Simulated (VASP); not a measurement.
# Ta2O5 (Pmmm) in VASP: a series of runs

Ta2O5 is run at these levels: PBEsol; tasks: single point.

Everything below comes from runs of VASP 6.6.1. Logs are shortened: lines on timing, memory, paths and dates and some standing lists are left out, and cuts for length are marked.

## 1. The cell of the first run

It takes space group Pmmm (No. 47, orthorhombic). The conventional cell has a = 3.670 Å, b = 3.859 Å, c = 6.433 Å, α = 90.00°, β = 90.00°, γ = 90.00°. Within 2.6 Å of Ta (site symmetry mmm) lie 6 O at 1.93 to 2.17 Å. Within 2.4 Å of Ta (site symmetry mmm) lie 6 O at 1.83 to 2.06 Å. Within 2.6 Å of O (site symmetry mmm) lie 2 Ta at 1.93 Å. O (site symmetry mm2) has 3 Ta at 2.06 to 2.17 Å and 9 O at 2.31 to 2.90 Å within 3.0 Å. O (site symmetry mmm) has 2 Ta at 1.93 Å and 4 O at 2.66 Å within 2.7 Å. O (site symmetry mmm) has 2 Ta at 1.83 Å within 2.4 Å.

## 2. Single point, PBEsol

Input file INCAR:

```
  PREC = Accurate
  ENCUT = 520
  EDIFF = 1E-6
  ISMEAR = 0
  SIGMA = 0.03
  LREAL = F
  LASPH = T
  NELM = 100
  ALGO = Normal
  ISIF = 2
  LWAVE = F
  LCHARG = F
  GGA = PS
  NBANDS = 65
```

Input file KPOINTS:

```
Automatic mesh
0
Gamma
  9 9 3
```

Input file POSCAR:

```
Ta2O5
1.0
   -3.6699850995      0.0000000000      0.0000000000
    0.0000000000     -3.8590866788      0.0000000000
    0.0000000000      0.0000000000     12.8669648015
Ta O
4 10
Direct
    0.5000000000      0.0000000000      0.2500000000
    0.5000000000      0.0000000000      0.7500000000
    0.0000000000      0.0000000000      0.0000000000
    0.0000000000      0.0000000000      0.5000000000
    0.5000000000      0.5000000000      0.2500000000
    0.5000000000      0.5000000000      0.7500000000
    0.0000000000      0.0000000000      0.3396250185
    0.0000000000      0.0000000000      0.8396250185
    0.0000000000      0.5000000000      0.0000000000
    0.0000000000      0.5000000000      0.5000000000
    0.5000000000      0.0000000000      0.0000000000
    0.5000000000      0.0000000000      0.5000000000
    0.0000000000      0.0000000000      0.1603749815
    0.0000000000      0.0000000000      0.6603749815
```

Potentials or basis: VASP PAW PBE potentials, release 64 (Ta_pv, O).

Launch:

```bash
$ cat potpaw_PBE.64/Ta_pv/POTCAR potpaw_PBE.64/O/POTCAR > POTCAR
$ mpirun -np 1 vasp_std > vasp.out
```

OUTCAR:

```text
PREC = Accurate
   ENCUT = 520
   EDIFF = 1E-6
   ISMEAR = 0
   LREAL = F
   LASPH = T
   NELM = 100
   ISIF = 2
   GGA = PS

 ion  position               nearest neighbor table
   1  0.500  0.000  0.250-   5 1.93   5 1.93  13 2.17   7 2.17   7 2.17  13 2.17
   2  0.500  0.000  0.750-   6 1.93   6 1.93  14 2.17   8 2.17   8 2.17  14 2.17
   3  0.000  0.000  0.000-  11 1.83  11 1.83   9 1.93   9 1.93   8 2.06  13 2.06
   4  0.000  0.000  0.500-  12 1.83  12 1.83  10 1.93  10 1.93   7 2.06  14 2.06
   5  0.500  0.500  0.250-   1 1.93   1 1.93
   6  0.500  0.500  0.750-   2 1.93   2 1.93
   7  0.000  0.000  0.340-   4 2.06   1 2.17   1 2.17
   8  0.000  0.000  0.840-   3 2.06   2 2.17   2 2.17
   9  0.000  0.500  0.000-   3 1.93   3 1.93
  10  0.000  0.500  0.500-   4 1.93   4 1.93
  11  0.500  0.000  0.000-   3 1.83   3 1.83
  12  0.500  0.000  0.500-   4 1.83   4 1.83
  13  0.000  0.000  0.160-   3 2.06   1 2.17   1 2.17
  14  0.000  0.000  0.660-   4 2.06   2 2.17   2 2.17
[... 8 lines left out ...]
 A1 = (  -3.6699850995,   0.0000000000,   0.0000000000)
 A2 = (   0.0000000000,  -3.8590866788,   0.0000000000)
 A3 = (   0.0000000000,   0.0000000000,  12.8669648015)

Analysis of symmetry for initial positions (statically):
=====================================================================
 Subroutine PRICEL returns following result:

  LATTYP: Found a simple orthorhombic cell.
 ALAT       =     3.6699850995
 B/A-ratio  =     1.0515265251
 C/A-ratio  =     1.7529995971

  Lattice vectors:

 A1 = (  -3.6699850995,   0.0000000000,   0.0000000000)
 A2 = (   0.0000000000,  -3.8590866788,   0.0000000000)
 A3 = (   0.0000000000,   0.0000000000,   6.4334824007)

   2 primitive cells build up your supercell.

 Routine SETGRP: Setting up the symmetry group for a
 simple orthorhombic supercell.

 Subroutine GETGRP returns: Found  8 space group operations
 (whereof  8 operations were pure point group operations)
 out of a pool of  8 trial point group operations.

The static configuration has the point symmetry D_2h.

Analysis of symmetry for dynamics (positions and initial velocities):
=====================================================================
 Subroutine PRICEL returns following result:

  LATTYP: Found a simple orthorhombic cell.
[... 141 lines left out ...]
   NUPDOWN=      -1.0000    fix difference up-down
   EMIN   =  10.00;   EMAX   =-10.00  energy-range for DOS
   EFERMI =   0.00;   METHOD = LEGACY
   ISMEAR =     0;   SIGMA  =   0.03  broadening in eV -4-tet -1-fermi 0-gaus
   EFERMI_NEDOS =   21; number of points for ismear=-14 and -15
   IALGO  =     38    algorithm
   IMIX   =      4    mixing-type and parameters
     AMIX     =   0.40;   BMIX     =  1.00
     AMIX_MAG =   1.60;   BMIX_MAG =  1.00
  volume/ion in A,a.u.               =      13.02        87.84
  Fermi-wavevector in a.u.,A,eV,Ry     =   1.357931  2.566117 25.088816  1.843976
  Thomas-Fermi vector in A             =   2.484807
   LORBIT       =      0    0 simple, 1 ext, 2 COOP (PROOUT), +10 PAW based schemes
   GGA     = PS    functional components
   LHFCALC =     F    Hartree Fock is set to
   AEXX    =    0.0000 exact exchange contribution
   IVDW    =     0    specifies the selected vdW correction
   LEPSILON=     F    determine dielectric tensor
   LRPA    =     F    only Hartree local field effects (RPA)
 non-spin polarized calculation
 Gauss-broadening in eV      SIGMA  =   0.03
  energy-cutoff  :      520.00
  volume of cell :      182.23
 maximum number of plane-waves:      4928
 NGX is ok and might be reduce to    28
   NGX = 13   NGY = 15   NGZ = 47

 number of electron     104.0000008 magnetization

 Free energy of the ion-electron system (eV)
  ---------------------------------------------------
  ext. energy  EPLUGINS =         0.00000000
  ---------------------------------------------------
  free energy    TOTEN  =      -137.75225597 eV

  energy without entropy =     -137.75225597  energy(sigma->0) =     -137.75225597

 E-fermi :   2.4623     XC(G=0): -10.6689

 val. band max:        2.2449861497   @ k =   0.4444   0.4444   0.0000
 cond. band min:       2.5984328206   @ k =   0.4444   0.0000   0.0000
 fundamental gap:      0.3534466709
 Fermi energy:         2.4623479028

 k-point     1 :       0.0000    0.0000    0.0000
  band No.  band energies     occupation
      1     -34.3832      2.00000
      2     -34.3817      2.00000
      3     -34.0921      2.00000
      4     -34.0921      2.00000
      5     -33.9777      2.00000
      6     -33.9776      2.00000
[... 1597 lines left out ...]
     63       8.0668      0.00000
     64       8.0977      0.00000

 [... further k-points ...]

 [bands above 64 left out]

------------------------ aborting loop because EDIFF is reached ----------------------------------------

  FORCE on cell =-STRESS in cart. coord.  units (eV):
  Direction    XX          YY          ZZ          XY          YZ          ZX
  --------------------------------------------------------------------------------------
  -------------------------------------------------------------------------------------
  Total        1.3583973      1.4201387      0.2963293     -0.0000000      0.0000000      0.0000000
  in kB       11.9429732     12.4858003      2.6053150     -0.0000000      0.0000000      0.0000000
  external PRESSURE =       9.0113628 kB  Pullay stress =       0.0000000 kB

 VOLUME and BASIS-vectors are now :
 -----------------------------------------------------------------------------
  energy-cutoff  :      520.00
  volume of cell :      182.23
      direct lattice vectors                 reciprocal lattice vectors
    -3.669985099  0.000000000  0.000000000    -0.272480670  0.000000000  0.000000000
     0.000000000 -3.859086679  0.000000000     0.000000000 -0.259128670  0.000000000
     0.000000000  0.000000000 12.866964801     0.000000000  0.000000000  0.077718406

 POSITION                                       TOTAL-FORCE (eV/Angst)
 -----------------------------------------------------------------------------------
     -1.83499      0.00000      3.21674        -0.000000     -0.000000      0.000000
     -1.83499      0.00000      9.65022        -0.000000     -0.000000      0.000000
      0.00000      0.00000      0.00000         0.000000      0.000000      0.000000
      0.00000      0.00000      6.43348         0.000000      0.000000      0.000000
     -1.83499     -1.92954      3.21674        -0.000000     -0.000000      0.000000
     -1.83499     -1.92954      9.65022        -0.000000     -0.000000      0.000000
      0.00000      0.00000      4.36994         0.000000     -0.000000     -0.006162
      0.00000      0.00000     10.80343         0.000000     -0.000000     -0.006162
      0.00000     -1.92954      0.00000        -0.000000      0.000000      0.000000
      0.00000     -1.92954      6.43348        -0.000000      0.000000      0.000000
     -1.83499      0.00000      0.00000         0.000000     -0.000000      0.000000
     -1.83499      0.00000      6.43348         0.000000     -0.000000      0.000000
      0.00000      0.00000      2.06354         0.000000     -0.000000      0.006162
      0.00000      0.00000      8.49702         0.000000     -0.000000      0.006162
 -----------------------------------------------------------------------------------
    total drift:                               -0.000000      0.000000      0.000000

  FREE ENERGIE OF THE ION-ELECTRON SYSTEM (eV)
  ---------------------------------------------------
  free  energy   TOTEN  =      -137.7522559685 eV

  energy  without entropy=     -137.7522559685  energy(sigma->0) =     -137.75225597
```

Run time: 6.5 min. Hardware: 1 thread of Intel Xeon Platinum 8488C (Sapphire Rapids), shared host; peak memory 0.53 GiB.

What came out:

```
Free energy            : -137.7523 eV
Pressure               : 0.9 GPa
Largest force          : 0.006 eV/Å
Band gap on the k mesh : 0.35 eV
```

Forces on the atoms (eV/Å):
```
Ta   0.000  0.000  0.000
Ta   0.000  0.000  0.000
Ta   0.000  0.000  0.000
Ta   0.000  0.000  0.000
O    0.000  0.000  0.000
O    0.000  0.000  0.000
O    0.000  0.000 -0.006
O    0.000  0.000 -0.006
O    0.000  0.000  0.000
O    0.000  0.000  0.000
O    0.000  0.000  0.000
O    0.000  0.000  0.000
O    0.000  0.000  0.006
O    0.000  0.000  0.006
```

Caveat: the PAW data sets were made with another functional, which shifts forces and pressure a little; spin-orbit coupling is left out, which moves the levels of the heavy elements. A k mesh can miss the band edges.

[end of part 1 of 2]
